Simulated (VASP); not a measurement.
# FeCO3 (R-3c) in VASP: single point with r2SCAN

Aim: the single point of FeCO3 with r2SCAN.

All numbers are computed with VASP 6.6.1; they aren't measurements. Logs are shortened: lines on timing, memory, paths and dates and some standing lists are left out, and cuts for length are marked.

## Step 1: The cell of the first run

The structure is trigonal, space group R-3c (No. 167). Conventional cell: a = 4.569 Å, b = 4.569 Å, c = 13.695 Å, α = 90.00°, β = 90.00°, γ = 120.00°. Fe (site symmetry -3) has 6 O at 2.02 Å within 2.7 Å. Within 1.7 Å of C (site symmetry 32) lie 3 O at 1.27 Å. O (site symmetry 2) has 1 C at 1.27 Å within 1.7 Å.

## Step 2: Single point, r2SCAN

File POSCAR:

```
FeCO3
1.0
    2.2843280800      1.3188550800      4.5649523900
   -2.2843280800      1.3188550800      4.5649523900
    0.0000000000     -2.6377101500      4.5649523900
Fe C O
2 2 6
Direct
    0.0000000000      0.0000000000      0.0000000000
    0.5000000000      0.5000000000      0.5000000000
    0.2500000000      0.2500000000      0.2500000000
    0.7500000000      0.7500000000      0.7500000000
    0.5288000000      0.9712000000      0.2500000000
    0.2500000000      0.5288000000      0.9712000000
    0.9712000000      0.2500000000      0.5288000000
    0.4712000000      0.0288000000      0.7500000000
    0.7500000000      0.4712000000      0.0288000000
    0.0288000000      0.7500000000      0.4712000000
```

File INCAR.step1:

```
SYSTEM = FeCO3
  ALGO = Normal
  EDIFF = 1E-4
  ENCUT = 520
  GGA = PE
  ISMEAR = -1
  LASPH = .True.
  LCHARG = .False.
  LREAL = .False.
  LWAVE = .True.
  NBANDS = 41
  NELM = 80
  PREC = Accurate
  SIGMA = 0.1
```

File INCAR.step2:

```
SYSTEM = FeCO3
  ALGO = Normal
  EDIFF = 1E-6
  ENCUT = 520
  ISIF = 2
  ISMEAR = -1
  ISTART = 1
  LASPH = .True.
  LCHARG = .False.
  LMIXTAU = .True.
  LREAL = .False.
  LWAVE = .False.
  METAGGA = R2SCAN
  NBANDS = 41
  NELM = 80
  PREC = Accurate
  SIGMA = 0.1
```

File KPOINTS:

```
k-points
0
Gamma
  7 7 7
  0 0 0
```

Potentials or basis: VASP PAW PBE potentials, release 64 (Fe, C, O).

Started as:

```
$ cat potpaw_PBE.64/Fe/POTCAR potpaw_PBE.64/C/POTCAR potpaw_PBE.64/O/POTCAR > POTCAR
$ cp INCAR.step1 INCAR
$ mpirun -np 1 vasp_std > vasp.out
$ cp INCAR.step2 INCAR
$ mpirun -np 1 vasp_std > vasp.out
```

OUTCAR:

```text
SYSTEM = FeCO3
   EDIFF = 1E-6
   ENCUT = 520
   ISIF = 2
   ISMEAR = -1
   ISTART = 1
   LASPH = .True.
   LREAL = .False.
   METAGGA = R2SCAN
   NELM = 80
   PREC = Accurate

 ion  position               nearest neighbor table
   1  0.000  0.000  0.000-   7 2.02  10 2.02   8 2.02   5 2.02   9 2.02   6 2.02
   2  0.500  0.500  0.500-   6 2.02   9 2.02   8 2.02   5 2.02   7 2.02  10 2.02
   3  0.250  0.250  0.250-   6 1.27   7 1.27   5 1.27
   4  0.750  0.750  0.750-   9 1.27  10 1.27   8 1.27
   5  0.529  0.971  0.250-   3 1.27   2 2.02   1 2.02
   6  0.250  0.529  0.971-   3 1.27   2 2.02   1 2.02
   7  0.971  0.250  0.529-   3 1.27   1 2.02   2 2.02
   8  0.471  0.029  0.750-   4 1.27   2 2.02   1 2.02
   9  0.750  0.471  0.029-   4 1.27   2 2.02   1 2.02
  10  0.029  0.750  0.471-   4 1.27   1 2.02   2 2.02

  LATTYP: Found a trigonal (rhomboedric) cell.
 ALAT       =     5.2722219056
 COS(alpha) =     0.6245435324

  Lattice vectors:

 A1 = (   2.2843280800,   1.3188550800,   4.5649523900)
 A2 = (  -2.2843280800,   1.3188550800,   4.5649523900)
 A3 = (   0.0000000000,  -2.6377101500,   4.5649523900)

Analysis of symmetry for initial positions (statically):
=====================================================================
 Subroutine PRICEL returns:
 Original cell was already a primitive cell.

 Routine SETGRP: Setting up the symmetry group for a
 trigonal (rhombohedral) supercell.

 Subroutine GETGRP returns: Found 12 space group operations
 (whereof  6 operations were pure point group operations)
 out of a pool of 12 trial point group operations.

The static configuration has the point symmetry S_6 .
 The point group associated with its full space group is D_3d.

Analysis of symmetry for dynamics (positions and initial velocities):
=====================================================================
 Subroutine PRICEL returns:
 Original cell was already a primitive cell.

 Routine SETGRP: Setting up the symmetry group for a
 trigonal (rhombohedral) supercell.

 Subroutine GETGRP returns: Found 12 space group operations
 (whereof  6 operations were pure point group operations)
 out of a pool of 12 trial point group operations.

The dynamic configuration has the point symmetry S_6 .
 The point group associated with its full space group is D_3d.

 Subroutine INISYM returns: Found 12 space group operations
 (whereof  6 operations are pure point group operations),
 and found     1 'primitive' translations

----------------------------------------------------------------------------------------

                                     Primitive cell

  volume of cell :      82.5169

  direct lattice vectors                    reciprocal lattice vectors
     2.284328080  1.318855080  4.564952390     0.218882745  0.126372237  0.073020112
    -2.284328080  1.318855080  4.564952390    -0.218882745  0.126372237  0.073020112
     0.000000000 -2.637710150  4.564952390     0.000000000 -0.252744475  0.073020112

  length of vectors
     5.272221906  5.272221906  5.272220136     0.263080853  0.263080853  0.263081178

  position of ions in fractional coordinates (direct lattice)
     0.000000000  0.000000000  0.000000000
     0.500000000  0.500000000  0.500000000
     0.250000000  0.250000000  0.250000000
     0.750000000  0.750000000  0.750000000
     0.528800000  0.971200000  0.250000000
     0.250000000  0.528800000  0.971200000
     0.971200000  0.250000000  0.528800000
     0.471200000  0.028800000  0.750000000
     0.750000000  0.471200000  0.028800000
     0.028800000  0.750000000  0.471200000

  ion indices of the primitive-cell ions
   primitive index   ion index
                 1           1
                 2           2
                 3           3
                 4           4
                 5           5
                 6           6
                 7           7
                 8           8
                 9           9
                10          10

----------------------------------------------------------------------------------------

 KPOINTS: k-points

Automatic generation of k-mesh.
 Grid dimensions read from file:
 generate k-points for:    7    7    7

 Generating k-lattice:

  Cartesian coordinates                     Fractional coordinates (reciprocal lattice)
     0.031268964  0.018053177  0.010431445     0.142857143  0.000000000  0.000000000
    -0.031268964  0.018053177  0.010431445     0.000000000  0.142857143  0.000000000
     0.000000000 -0.036106354  0.010431445    -0.000000000 -0.000000000  0.142857143

  Length of vectors
     0.037582979  0.037582979  0.037583025

  Shift w.r.t. Gamma in fractional coordinates (k-lattice)
     0.000000000  0.000000000  0.000000000

 Subroutine IBZKPT returns following result:
 ===========================================

 Found     44 irreducible k-points:

 Following reciprocal coordinates:
            Coordinates               Weight
  0.000000  0.000000  0.000000      1.000000
  0.142857 -0.000000  0.000000      6.000000
  0.285714 -0.000000 -0.000000      6.000000
  0.428571  0.000000  0.000000      6.000000
  0.142857  0.142857  0.000000      6.000000
  0.285714  0.142857  0.000000     12.000000
[... 16 lines left out ...]
  0.285714  0.285714  0.142857      6.000000
  0.428571  0.285714  0.142857     12.000000
 [... further k-points ...]
   k-points           NKPTS =     44   k-points in BZ     NKDIM =     44   number of bands    NBANDS=     41
   number of dos      NEDOS =    301   number of ions     NIONS =     10
   total plane-waves  NPLWV =  64000
   dimension x,y,z NGX =    40 NGY =   40 NGZ =   40
   dimension x,y,z NGXF=    80 NGYF=   80 NGZF=   80
   ions per type =               2   2   6
   NGX,Y,Z   is equivalent  to a cutoff of  12.61, 12.61, 12.61 a.u.
   NGXF,Y,Z  is equivalent  to a cutoff of  25.23, 25.23, 25.23 a.u.
 SYSTEM =  FeCO3
   PREC   = accura    normal or accurate (medium, high low for compatibility)
   ISTART =      1    job   : 0-new  1-cont  2-samecut
   ICHARG =      0    charge: 1-file 2-atom 10-const
   ISPIN  =      1    spin polarized calculation?
   LNONCOLLINEAR =      F non collinear calculations
   LSORBIT =      F    spin-orbit coupling
   LASPH  =      T    aspherical Exc in radial PAW
   ENCUT  =  520.0 eV  38.22 Ry    6.18 a.u.   9.80  9.80  9.80*2*pi/ulx,y,z
   NELM   =     80;   NELMIN=  2; NELMDL=  0     # of ELM steps
   EDIFF  = 0.1E-05   stopping-criterion for ELM
   LREAL  =      F    real-space projection
   EDIFFG = 0.1E-04   stopping-criterion for IOM
   NSW    =      0    number of steps for IOM
   IBRION =     -1    ionic relax: 0-MD 1-quasi-New 2-CG
   NFREE  =      0    steps in history (QN), initial steepest desc. (CG)
   ISIF   =      2    stress and relaxation
   ISYM   =      2    0-nonsym 1-usesym 2-fastsym
   POTIM  = 0.5000    time-step for ionic-motion
   TEBEG  =    0.0;   TEEND  =   0.0 temperature during run
   PSTRESS=    0.0 pullay stress
   NELECT =      60.0000    total number of electrons
   NUPDOWN=      -1.0000    fix difference up-down
   EMIN   =  10.00;   EMAX   =-10.00  energy-range for DOS
   EFERMI =   0.00;   METHOD = LEGACY
   ISMEAR =    -1;   SIGMA  =   0.10  broadening in eV -4-tet -1-fermi 0-gaus
   EFERMI_NEDOS =   21; number of points for ismear=-14 and -15
   IALGO  =     38    algorithm
   IMIX   =      4    mixing-type and parameters
     AMIX     =   0.40;   BMIX     =  1.00
     AMIX_MAG =   1.60;   BMIX_MAG =  1.00
  volume/ion in A,a.u.               =       8.25        55.69
  Fermi-wavevector in a.u.,A,eV,Ry     =   1.472123  2.781910 29.485831  2.167147
  Thomas-Fermi vector in A             =   2.587176
   LORBIT       =      0    0 simple, 1 ext, 2 COOP (PROOUT), +10 PAW based schemes
   METAGGA = R2SCAN    functional components
   LHFCALC =     F    Hartree Fock is set to
   AEXX    =    0.0000 exact exchange contribution
   IVDW    =     0    specifies the selected vdW correction
   LEPSILON=     F    determine dielectric tensor
   LRPA    =     F    only Hartree local field effects (RPA)
 non-spin polarized calculation
  energy-cutoff  :      520.00
  volume of cell :       82.52
 maximum number of plane-waves:      2249
   NGX = 19   NGY = 19   NGZ = 19

 number of electron      59.9999988 magnetization

 Free energy of the ion-electron system (eV)
  ---------------------------------------------------
  ext. energy  EPLUGINS =         0.00000000
  ---------------------------------------------------
  free energy    TOTEN  =       -96.34245100 eV

  energy without entropy =      -96.34204806  energy(sigma->0) =      -96.34224953

 E-fermi :   6.2496     XC(G=0): -12.6238

 val. band max:        5.3591276279   @ k =   0.4286   0.4286   0.0000
 cond. band min:       7.0106368309   @ k =  -0.1429   0.1429   0.1429
 fundamental gap:      1.6515092030
 Fermi energy:         6.2496364983

 k-point     1 :       0.0000    0.0000    0.0000
  band No.  band energies     occupation
      1     -21.3108      2.00000
      2     -20.4374      2.00000
      3     -17.6049      2.00000
      4     -17.6049      2.00000
      5     -17.2410      2.00000
      6     -17.2410      2.00000
[... 33 lines left out ...]
     40      17.3967      0.00000
     41      17.3967      0.00000

 k-point     2 :       0.1429   -0.0000    0.0000
  band No.  band energies     occupation
      1     -21.2493      2.00000
      2     -20.4646      2.00000
      3     -17.6094      2.00000
      4     -17.5962      2.00000
      5     -17.3053      2.00000
      6     -17.2767      2.00000
[... 33 lines left out ...]
     40      16.5397      0.00000
     41      16.9139      0.00000

 k-point     3 :       0.2857   -0.0000   -0.0000
  band No.  band energies     occupation
      1     -21.0859      2.00000
      2     -20.5458      2.00000
      3     -17.6246      2.00000
      4     -17.5693      2.00000
      5     -17.4516      2.00000
      6     -17.3628      2.00000
[... 33 lines left out ...]
     40      15.7942      0.00000
     41      16.4663      0.00000

 k-point     4 :       0.4286    0.0000    0.0000
  band No.  band energies     occupation
      1     -20.8760      2.00000
      2     -20.6840      2.00000
      3     -17.6327      2.00000
      4     -17.5817      2.00000
      5     -17.5227      2.00000
      6     -17.4536      2.00000
[... 825 lines left out ...]
     40      16.0022      0.00000
     41      16.7915      0.00000

 k-point    23 :       0.2857    0.2857    0.1429
  band No.  band energies     occupation
      1     -21.1529      2.00000
      2     -20.5684      2.00000
      3     -17.6105      2.00000
      4     -17.5214      2.00000
      5     -17.4112      2.00000
      6     -17.2628      2.00000
[... 33 lines left out ...]
     40      16.2883      0.00000
     41      17.2048      0.00000

 k-point    24 :       0.4286    0.2857    0.1429
  band No.  band energies     occupation
      1     -21.0272      2.00000
      2     -20.6235      2.00000
      3     -17.6589      2.00000
      4     -17.5381      2.00000
      5     -17.4747      2.00000
      6     -17.3086      2.00000
[... 33 lines left out ...]
     40      15.6904      0.00000
     41      16.5711      0.00000

 [... further k-points ...]

------------------------ aborting loop because EDIFF is reached ----------------------------------------

  FORCE on cell =-STRESS in cart. coord.  units (eV):
  Direction    XX          YY          ZZ          XY          YZ          ZX
  --------------------------------------------------------------------------------------
  -------------------------------------------------------------------------------------
  Total        2.5401838      2.5401747      1.3450943      0.0000000      0.0000000      0.0000000
  in kB       49.3210903     49.3209141     26.1168175      0.0000000      0.0000000      0.0000000
  external PRESSURE =      41.5862740 kB  Pullay stress =       0.0000000 kB

 VOLUME and BASIS-vectors are now :
 -----------------------------------------------------------------------------
  energy-cutoff  :      520.00
  volume of cell :       82.52
      direct lattice vectors                 reciprocal lattice vectors
     2.284328080  1.318855080  4.564952390     0.218882745  0.126372237  0.073020112
    -2.284328080  1.318855080  4.564952390    -0.218882745  0.126372237  0.073020112
     0.000000000 -2.637710150  4.564952390     0.000000000 -0.252744475  0.073020112

 POSITION                                       TOTAL-FORCE (eV/Angst)
 -----------------------------------------------------------------------------------
      0.00000      0.00000      0.00000         0.000000      0.000000     -0.000000
      0.00000      0.00000      6.84743         0.000000      0.000000     -0.000000
      0.00000      0.00000      3.42371         0.000000      0.000000     -0.000000
      0.00000      0.00000     10.27114         0.000000      0.000000     -0.000000
     -1.01059      1.31886      7.98867         1.352652      0.000000      0.000000
     -0.63687     -1.53462      7.98867        -0.676326      1.171429     -0.000000
      1.64746      0.21576      7.98867        -0.676326     -1.171429     -0.000000
      1.01059     -1.31886      5.70619        -1.352652      0.000000      0.000000
      0.63687      1.53462      5.70619         0.676326     -1.171429     -0.000000
     -1.64746     -0.21576      5.70619         0.676326      1.171429     -0.000000
 -----------------------------------------------------------------------------------
    total drift:                               -0.000000      0.000000      0.000000

  FREE ENERGIE OF THE ION-ELECTRON SYSTEM (eV)
  ---------------------------------------------------
  free  energy   TOTEN  =       -96.3424509955 eV

  energy  without entropy=      -96.3420480605  energy(sigma->0) =      -96.34224953
```

It took 20 min on 1 thread of Intel Xeon 8259CL, shared host; peak memory 0.33 GiB.

What came out:

| Item | Value |
| --- | --- |
| Free energy | -96.3425 eV |
| Pressure | 4.2 GPa |
| Largest force | 1.353 eV/Å |
| Band gap on the k mesh | 1.65 eV (least direct gap 1.73 eV) |

Forces in eV/Å, atoms in the order of the input:
```
Fe   0.000  0.000  0.000
Fe   0.000  0.000  0.000
C    0.000  0.000  0.000
C    0.000  0.000  0.000
O    1.353  0.000  0.000
O   -0.676  1.171  0.000
O   -0.676 -1.171  0.000
O   -1.353  0.000  0.000
O    0.676 -1.171  0.000
O    0.676  1.171  0.000
```

Levels at points of the mesh, in eV from the valence-band top:
```csv
k point,band 28,band 29,band 30,band 31,band 32,band 33
"(0.00, 0.00, 0.00)",-0.35,-0.35,-0.23,1.99,1.99,2.78
```

Caveat: the cell stands under pressure; the PAW data sets were made with another functional, which shifts forces and pressure a little; the run has no spin polarisation.
